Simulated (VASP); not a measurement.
# SrCuSi (P-6m2) in VASP: notebook

One crystal, SrCuSi, is run at these levels: PBEsol; tasks: single point, relaxation of cell and atoms.

Program: VASP 6.6.1. These are calculated values, not measurements. Logs are shortened: lines on timing, memory, paths and dates and some standing lists are left out, and cuts for length are marked.

## 1. Starting point

It takes space group P-6m2 (No. 187, hexagonal). The conventional cell has a = 4.162 Å, b = 4.162 Å, c = 2.704 Å, α = 90.00°, β = 90.00°, γ = 120.00°. Sr (site symmetry -6m2) is surrounded by 2 Sr at 2.70 Å and 6 Si at 2.76 Å and 6 Cu at 2.76 Å. Around Si (site symmetry -6m2) lie 3 Cu at 2.40 Å and 2 Si at 2.70 Å and 6 Sr at 2.76 Å. Around Cu (site symmetry -6m2) lie 3 Si at 2.40 Å and 2 Cu at 2.70 Å and 6 Sr at 2.76 Å.

The cell comes from a database or a generator and needn't be the stable form of this composition.

## 2. Single point, PBEsol

File INCAR:

```
  PREC = Accurate
  ENCUT = 520
  EDIFF = 1E-7
  ISMEAR = 0
  SIGMA = 0.1
  LREAL = F
  LASPH = T
  NELM = 100
  ALGO = Normal
  ISIF = 2
  LWAVE = F
  LCHARG = F
  GGA = PS
  NBANDS = 20
```

File KPOINTS:

```
regular mesh
0
Gamma
  12 12 14
```

File POSCAR:

```
SrCuSi
1.0
    4.1618950371      0.0000000000      0.0000000000
   -2.0809475186      3.6043068300      0.0000000000
    0.0000000000      0.0000000000      2.7036241830
Sr Si Cu
1 1 1
Direct
    0.0000000000      0.0000000000      0.0000000000
    0.6666666667      0.3333333333      0.5000000000
    0.3333333333      0.6666666667      0.5000000000
```

Potentials or basis: VASP PAW PBE potentials, release 64 (Sr_sv, Si, Cu).

Command:

```console
$ cat potpaw_PBE.64/Sr_sv/POTCAR potpaw_PBE.64/Si/POTCAR potpaw_PBE.64/Cu/POTCAR > POTCAR
$ mpirun -np 1 vasp_std > vasp.out
```

OUTCAR:

```text
PREC = Accurate
   ENCUT = 520
   EDIFF = 1E-7
   ISMEAR = 0
   LREAL = F
   LASPH = T
   NELM = 100
   ISIF = 2
   GGA = PS

 ion  position               nearest neighbor table
   1  0.000  0.000  0.000-   2 2.76   3 2.76   2 2.76   3 2.76   2 2.76   2 2.76   3 2.76   3 2.76
                             2 2.76   2 2.76   3 2.76   3 2.76
   2  0.667  0.333  0.500-   3 2.40   3 2.40   3 2.40   1 2.76   1 2.76   1 2.76   1 2.76   1 2.76
                             1 2.76
   3  0.333  0.667  0.500-   2 2.40   2 2.40   2 2.40   1 2.76   1 2.76   1 2.76   1 2.76   1 2.76
                             1 2.76

  LATTYP: Found a hexagonal cell.
 ALAT       =     4.1618950371
 C/A-ratio  =     0.6496137358

  Lattice vectors:

 A1 = (   4.1618950371,   0.0000000000,   0.0000000000)
 A2 = (  -2.0809475186,   3.6043068300,   0.0000000000)
 A3 = (   0.0000000000,   0.0000000000,   2.7036241830)

Analysis of symmetry for initial positions (statically):
=====================================================================
 Subroutine PRICEL returns:
 Original cell was already a primitive cell.

 Routine SETGRP: Setting up the symmetry group for a
 hexagonal supercell.

 Subroutine GETGRP returns: Found 12 space group operations
 (whereof 12 operations were pure point group operations)
 out of a pool of 24 trial point group operations.

The static configuration has the point symmetry D_3h.

Analysis of symmetry for dynamics (positions and initial velocities):
=====================================================================
 Subroutine PRICEL returns:
 Original cell was already a primitive cell.

 Routine SETGRP: Setting up the symmetry group for a
 hexagonal supercell.

 Subroutine GETGRP returns: Found 12 space group operations
 (whereof 12 operations were pure point group operations)
 out of a pool of 24 trial point group operations.

The dynamic configuration has the point symmetry D_3h.

 Subroutine INISYM returns: Found 12 space group operations
 (whereof 12 operations are pure point group operations),
 and found     1 'primitive' translations

----------------------------------------------------------------------------------------

                                     Primitive cell

  volume of cell :      40.5564

  direct lattice vectors                    reciprocal lattice vectors
     4.161895037  0.000000000  0.000000000     0.240275161  0.138722929  0.000000000
    -2.080947519  3.604306830  0.000000000     0.000000000  0.277445858  0.000000000
     0.000000000  0.000000000  2.703624183     0.000000000  0.000000000  0.369873892

  length of vectors
     4.161895037  4.161895037  2.703624183     0.277445858  0.277445858  0.369873892

  position of ions in fractional coordinates (direct lattice)
     0.000000000  0.000000000  0.000000000
     0.666666667  0.333333333  0.500000000
     0.333333333  0.666666667  0.500000000

  ion indices of the primitive-cell ions
   primitive index   ion index
                 1           1
                 2           2
                 3           3

----------------------------------------------------------------------------------------

 KPOINTS: regular mesh

Automatic generation of k-mesh.
 Grid dimensions read from file:
 generate k-points for:   12   12   14

 Generating k-lattice:

  Cartesian coordinates                     Fractional coordinates (reciprocal lattice)
     0.020022930  0.011560244  0.000000000     0.083333333  0.000000000  0.000000000
     0.000000000  0.023120488  0.000000000     0.000000000  0.083333333  0.000000000
     0.000000000  0.000000000  0.026419564     0.000000000  0.000000000  0.071428571

  Length of vectors
     0.023120488  0.023120488  0.026419564

  Shift w.r.t. Gamma in fractional coordinates (k-lattice)
     0.000000000  0.000000000  0.000000000

 Subroutine IBZKPT returns following result:
 ===========================================

 Found    152 irreducible k-points:

 Following reciprocal coordinates:
            Coordinates               Weight
  0.000000  0.000000  0.000000      1.000000
  0.083333  0.000000  0.000000      6.000000
  0.166667  0.000000  0.000000      6.000000
  0.250000  0.000000  0.000000      6.000000
  0.333333  0.000000  0.000000      6.000000
  0.416667 -0.000000  0.000000      6.000000
[... 16 lines left out ...]
  0.250000  0.000000  0.071429     12.000000
  0.333333  0.000000  0.071429     12.000000
 [... further k-points ...]
   k-points           NKPTS =    152   k-points in BZ     NKDIM =    152   number of bands    NBANDS=     20
   number of dos      NEDOS =    301   number of ions     NIONS =      3
   total plane-waves  NPLWV =  20480
   dimension x,y,z NGX =    32 NGY =   32 NGZ =   20
   dimension x,y,z NGXF=    64 NGYF=   64 NGZF=   40
   ions per type =               1   1   1
   NGX,Y,Z   is equivalent  to a cutoff of  12.78, 12.78, 12.30 a.u.
   NGXF,Y,Z  is equivalent  to a cutoff of  25.56, 25.56, 24.60 a.u.
 SYSTEM =  unknown system
   PREC   = accura    normal or accurate (medium, high low for compatibility)
   ISTART =      0    job   : 0-new  1-cont  2-samecut
   ICHARG =      2    charge: 1-file 2-atom 10-const
   ISPIN  =      1    spin polarized calculation?
   LNONCOLLINEAR =      F non collinear calculations
   LSORBIT =      F    spin-orbit coupling
   LASPH  =      T    aspherical Exc in radial PAW
   ENCUT  =  520.0 eV  38.22 Ry    6.18 a.u.   7.74  7.74  5.03*2*pi/ulx,y,z
   NELM   =    100;   NELMIN=  2; NELMDL= -5     # of ELM steps
   EDIFF  = 0.1E-06   stopping-criterion for ELM
   LREAL  =      F    real-space projection
   EDIFFG = 0.1E-05   stopping-criterion for IOM
   NSW    =      0    number of steps for IOM
   IBRION =     -1    ionic relax: 0-MD 1-quasi-New 2-CG
   NFREE  =      0    steps in history (QN), initial steepest desc. (CG)
   ISIF   =      2    stress and relaxation
   ISYM   =      2    0-nonsym 1-usesym 2-fastsym
   POTIM  = 0.5000    time-step for ionic-motion
   TEBEG  =    0.0;   TEEND  =   0.0 temperature during run
   PSTRESS=    0.0 pullay stress
   NELECT =      25.0000    total number of electrons
   NUPDOWN=      -1.0000    fix difference up-down
   EMIN   =  10.00;   EMAX   =-10.00  energy-range for DOS
   EFERMI =   0.00;   METHOD = LEGACY
   ISMEAR =     0;   SIGMA  =   0.10  broadening in eV -4-tet -1-fermi 0-gaus
   EFERMI_NEDOS =   21; number of points for ismear=-14 and -15
   IALGO  =     38    algorithm
   IMIX   =      4    mixing-type and parameters
     AMIX     =   0.40;   BMIX     =  1.00
     AMIX_MAG =   1.60;   BMIX_MAG =  1.00
  volume/ion in A,a.u.               =      13.52        91.23
  Fermi-wavevector in a.u.,A,eV,Ry     =   1.393269  2.632897 26.411624  1.941200
  Thomas-Fermi vector in A             =   2.516932
   LORBIT       =      0    0 simple, 1 ext, 2 COOP (PROOUT), +10 PAW based schemes
   GGA     = PS    functional components
   LHFCALC =     F    Hartree Fock is set to
   AEXX    =    0.0000 exact exchange contribution
   IVDW    =     0    specifies the selected vdW correction
   LEPSILON=     F    determine dielectric tensor
   LRPA    =     F    only Hartree local field effects (RPA)
 non-spin polarized calculation
 Gauss-broadening in eV      SIGMA  =   0.10
  energy-cutoff  :      520.00
  volume of cell :       40.56
 maximum number of plane-waves:      1114
 NGX is ok and might be reduce to    32
   NGX = 15   NGY = 15   NGZ = 11

 number of electron      25.0000007 magnetization

 Free energy of the ion-electron system (eV)
  ---------------------------------------------------
  ext. energy  EPLUGINS =         0.00000000
  ---------------------------------------------------
  free energy    TOTEN  =       -10.01697308 eV

  energy without entropy =      -10.01344405  energy(sigma->0) =      -10.01520856

 E-fermi :   8.8114     XC(G=0): -12.3720

 val. band max:        8.8061933673   @ k =   0.0833   0.0000   0.4286
 cond. band min:       8.8193351266   @ k =   0.1667   0.1667   0.2857
 fundamental gap:      0.0131417593
 Fermi energy:         8.8113687543

 k-point     1 :       0.0000    0.0000    0.0000
  band No.  band energies     occupation
      1     -25.9549      2.00000
      2      -8.2660      2.00000
      3      -8.2660      2.00000
      4      -6.0247      2.00000
      5      -1.8336      2.00000
      6       4.1223      2.00000
[... 12 lines left out ...]
     19      17.7484      0.00000
     20      20.4185      0.00000

 k-point     2 :       0.0833    0.0000    0.0000
  band No.  band energies     occupation
      1     -25.9526      2.00000
      2      -8.3232      2.00000
      3      -8.2738      2.00000
      4      -6.0238      2.00000
      5      -1.6926      2.00000
      6       3.9274      2.00000
[... 12 lines left out ...]
     19      18.0850      0.00000
     20      20.4318      0.00000

 k-point     3 :       0.1667    0.0000    0.0000
  band No.  band energies     occupation
      1     -25.9464      2.00000
      2      -8.4709      2.00000
      3      -8.2947      2.00000
      4      -6.0211      2.00000
      5      -1.3096      2.00000
      6       3.5794      2.00000
[... 12 lines left out ...]
     19      18.7462      0.00000
     20      20.1402      0.00000

 k-point     4 :       0.2500    0.0000    0.0000
  band No.  band energies     occupation
      1     -25.9379      2.00000
      2      -8.6555      2.00000
      3      -8.3230      2.00000
      4      -6.0176      2.00000
      5      -0.7922      2.00000
      6       3.2480      2.00000
[... 429 lines left out ...]
 k-point    23 :       0.2500    0.0000    0.0714
  band No.  band energies     occupation
      1     -25.9015      2.00000
      2      -8.6107      2.00000
      3      -8.2848      2.00000
      4      -6.3147      2.00000
      5      -0.6815      2.00000
      6       3.3309      2.00000
[... 12 lines left out ...]
     19      18.7032      0.00000
     20      20.4870      0.00000

 k-point    24 :       0.3333    0.0000    0.0714
  band No.  band energies     occupation
      1     -25.8931      2.00000
      2      -8.7766      2.00000
      3      -8.3127      2.00000
      4      -6.3059      2.00000
      5      -0.2038      2.00000
      6       3.1905      2.00000
[... 12 lines left out ...]
     19      18.7379      0.00000
     20      19.9657      0.00000

 [... further k-points ...]

------------------------ aborting loop because EDIFF is reached ----------------------------------------

  FORCE on cell =-STRESS in cart. coord.  units (eV):
  Direction    XX          YY          ZZ          XY          YZ          ZX
  --------------------------------------------------------------------------------------
  -------------------------------------------------------------------------------------
  Total       13.0195270     13.0195270     13.0690953     -0.0000000      0.0000000      0.0000000
  in kB      514.3356026    514.3356026    516.2937983     -0.0000000      0.0000000      0.0000000
  external PRESSURE =     514.9883345 kB  Pullay stress =       0.0000000 kB

 VOLUME and BASIS-vectors are now :
 -----------------------------------------------------------------------------
  energy-cutoff  :      520.00
  volume of cell :       40.56
      direct lattice vectors                 reciprocal lattice vectors
     4.161895037  0.000000000  0.000000000     0.240275161  0.138722929  0.000000000
    -2.080947519  3.604306830  0.000000000     0.000000000  0.277445858  0.000000000
     0.000000000  0.000000000  2.703624183     0.000000000  0.000000000  0.369873892

 POSITION                                       TOTAL-FORCE (eV/Angst)
 -----------------------------------------------------------------------------------
      0.00000      0.00000      0.00000        -0.000000      0.000000      0.000000
      2.08095      1.20144      1.35181         0.000000      0.000000      0.000000
     -0.00000      2.40287      1.35181         0.000000      0.000000      0.000000
 -----------------------------------------------------------------------------------
    total drift:                                0.000000     -0.000000     -0.000000

  FREE ENERGIE OF THE ION-ELECTRON SYSTEM (eV)
  ---------------------------------------------------
  free  energy   TOTEN  =       -10.0169730777 eV

  energy  without entropy=      -10.0134440484  energy(sigma->0) =      -10.01520856
```

Run time: 51 s. Hardware: 1 thread of Intel Xeon Platinum 8559C (Emerald Rapids), shared host; peak memory 0.26 GiB.

Results:

| Item | Value |
| --- | --- |
| Free energy | -10.0170 eV |
| Pressure | 51.5 GPa |
| Band gap on the k mesh | none (metal or under the smearing width) |

Levels at points of the mesh, in eV from the Fermi level:
```csv
k point,band 10,band 11,band 12,band 13,band 14,band 15
"(0.00, 0.00, 0.00)",-3.30,-2.11,-2.11,-0.01,1.75,5.74
"(0.50, 0.00, 0.00)",-3.33,-3.29,-0.61,0.39,2.66,3.17
"(0.00, 0.00, 0.50)",-4.27,-2.26,0.43,0.43,1.85,1.85
"(0.50, 0.00, 0.50)",-2.86,-2.75,-2.41,-1.01,-0.09,5.31
```

Caveat: the pressure on the cell as given is tens of GPa; the PAW data sets were made with another functional, which shifts forces and pressure a little.

## 3. Relaxation of cell and atoms, PBEsol, target pressure 50 GPa, at which the enthalpy is minimised

This run uses another cell than the first one, of 14.52 Å³/atom, 1.074 times its volume.

File INCAR:

```
PREC     = Accurate       # precision mode
ENCUT    = 600            # plane-wave cutoff, eV
EDIFF    = 1E-6           # SCF threshold, eV
ISMEAR   = 0              # smearing method
SIGMA    = 0.1            # smearing width, eV
LREAL    = F              # projectors in reciprocal space
LASPH    = T              # aspherical terms in the spheres
NELM     = 100            # most SCF steps
ALGO     = Normal         # electronic algorithm
ISIF     = 3              # what is computed and relaxed
LWAVE    = F              # write WAVECAR
LCHARG   = F              # write CHGCAR
GGA      = PS             # functional
IBRION   = 2              # ionic algorithm
NSW      = 70             # ionic steps
EDIFFG   = -0.008         # ionic threshold
PSTRESS  = 500.0
```

File KPOINTS:

```
Automatic mesh
0
Gamma
  12 12 14
```

File POSCAR:

```
SrCuSi
1.0
    4.1238287937      0.0000000000      0.0000000000
   -2.0619143969      3.5713404962      0.0000000000
    0.0000000000      0.0000000000      2.9568953428
Sr Si Cu
1 1 1
Direct
    0.0000000000      0.0000000000      0.0000000000
    0.6666666667      0.3333333333      0.5000000000
    0.3333333333      0.6666666667      0.5000000000
```

Potentials or basis: VASP PAW PBE potentials, release 64 (Sr_sv, Si, Cu).

Command:

```console
$ cat potpaw_PBE.64/Sr_sv/POTCAR potpaw_PBE.64/Si/POTCAR potpaw_PBE.64/Cu/POTCAR > POTCAR
$ mpirun -np 1 vasp_std > vasp.out
```

Run time: 4.6 min. Hardware: 1 thread of Intel Xeon Platinum 8559C (Emerald Rapids), shared host; peak memory 0.34 GiB.

The run converged. Its results:

```yaml
Free_energy: -10.1106 eV
Relaxed_volume: 13.62 Å³/atom
Relaxed_cell: a = 4.166 Å, b = 4.166 Å, c = 2.718 Å, α = 90.00°, β = 90.00°, γ = 120.00°
Space_group_after_relaxing_to_0.05_Å: P-6m2 (No. 187)
Energy_change_on_relaxing_the_enthalpy_is_what_falls: +233.3 meV/atom
Ionic_steps: 8
Pressure_after_relaxing: 50.0 GPa
Band_gap_on_the_k_mesh: none (metal or under the smearing width)
```

Stress tensor (GPa, compression positive):
```
50.00  0.00  0.00
 0.00 50.00  0.00
 0.00  0.00 50.08
```

The path:
```tsv
step	energy change (eV)	largest force (eV/Å)	pressure (GPa)	volume (Å³)
1	0.0000	0.0000	40.93	43.55
2	1.6432	0.0000	70.39	38.56
3	0.5694	0.0000	51.37	41.51
4	0.6329	0.0000	50.76	41.13
5	0.7310	0.0000	50.67	40.75
6	0.7419	0.0000	50.70	40.72
7	0.6243	0.0000	48.47	41.10
8	0.7000	0.0000	50.03	40.85
```

Final structure:
```
CELL_PARAMETERS angstrom
4.16607 0.00000 0.00000
-2.08303 3.60792 0.00000
0.00000 0.00000 2.71766
ATOMIC_POSITIONS crystal
Sr 0.00000 0.00000 0.00000
Si 0.66667 0.33333 0.50000
Cu 0.33333 0.66667 0.50000
```

Levels at points of the mesh, in eV from the Fermi level:
```tsv
k point	band 8	band 9	band 10	band 11	band 12	band 13	band 14	band 15	band 16
(0.00, 0.00, 0.00)	-4.59	-3.30	-3.30	-2.08	-2.08	0.00	1.75	5.70	5.70
(0.50, 0.00, 0.00)	-4.25	-3.73	-3.33	-3.28	-0.61	0.38	2.71	3.21	5.60
(0.00, 0.00, 0.50)	-4.71	-4.24	-4.24	-2.28	0.45	0.45	1.83	1.83	3.14
(0.50, 0.00, 0.50)	-3.91	-3.87	-2.86	-2.73	-2.39	-1.05	-0.09	5.31	5.99
```

Caveat: the cell is relaxed towards a set pressure, so the enthalpy falls and the energy may rise; the PAW data sets were made with another functional, which shifts forces and pressure a little.

## 4. Single point, PBEsol

This run uses another cell than the first one, of 20.69 Å³/atom, 1.531 times its volume.

File INCAR:

```
SYSTEM = SrCuSi
PREC     = Accurate       ! precision mode
ENCUT    = 520            ! plane-wave cutoff, eV
EDIFF    = 1E-6           ! SCF threshold, eV
ISMEAR   = 0              ! smearing method
SIGMA    = 0.1            ! smearing width, eV
LREAL    = .False.        ! projectors in reciprocal space
LASPH    = .True.         ! aspherical terms in the spheres
NELM     = 100            ! most SCF steps
ALGO     = Normal         ! electronic algorithm
ISIF     = 2              ! what is computed and relaxed
LWAVE    = .False.        ! write WAVECAR
LCHARG   = .False.        ! write CHGCAR
GGA      = PS             ! functional
NBANDS   = 20             ! bands
```

File KPOINTS:

```
Automatic mesh
0
Gamma
  12 12 10
  0 0 0
```

File POSCAR:

```
SrCuSi
1.0
    3.9964376076      0.0000000000      0.0000000000
   -1.9982188038      3.4610164928      0.0000000000
    0.0000000000      0.0000000000      4.4880048824
Sr Si Cu
1 1 1
Direct
    0.0000000000      0.0000000000      0.0000000000
    0.6666666667      0.3333333333      0.5000000000
    0.3333333333      0.6666666667      0.5000000000
```

Command:

```console
$ cat potpaw_PBE.64/Sr_sv/POTCAR potpaw_PBE.64/Si/POTCAR potpaw_PBE.64/Cu/POTCAR > POTCAR
$ mpirun -np 1 vasp_std > vasp.out
```

Wall time 77 s (1 thread of Intel Xeon Platinum 8559C (Emerald Rapids), shared host); peak memory 0.29 GiB.

The run converged. Its results:

- Free energy: -12.8810 eV
- Pressure: 4.3 GPa
- Band gap on the k mesh: none (metal or under the smearing width)

Stress tensor (GPa, compression positive):
```
4.37 0.00 0.00
0.00 4.37 0.00
0.00 0.00 4.30
```

Levels at points of the mesh, in eV from the Fermi level:
| k point | band 11 | band 12 | band 13 | band 14 | band 15 | band 16 |
| --- | --- | --- | --- | --- | --- | --- |
| (0.00, 0.00, 0.00) | -0.35 | 1.01 | 1.24 | 1.24 | 3.74 | 5.44 |
| (0.50, 0.00, 0.00) | -3.07 | -0.15 | 0.04 | 1.18 | 3.81 | 4.73 |
| (0.00, 0.00, 0.50) | -2.90 | 2.28 | 2.28 | 3.41 | 3.41 | 3.65 |
| (0.50, 0.00, 0.50) | -2.84 | -0.70 | -0.57 | 0.30 | 4.10 | 5.35 |

Caveat: the PAW data sets were made with another functional, which shifts forces and pressure a little.

(Part 1 of 2 ends here.)
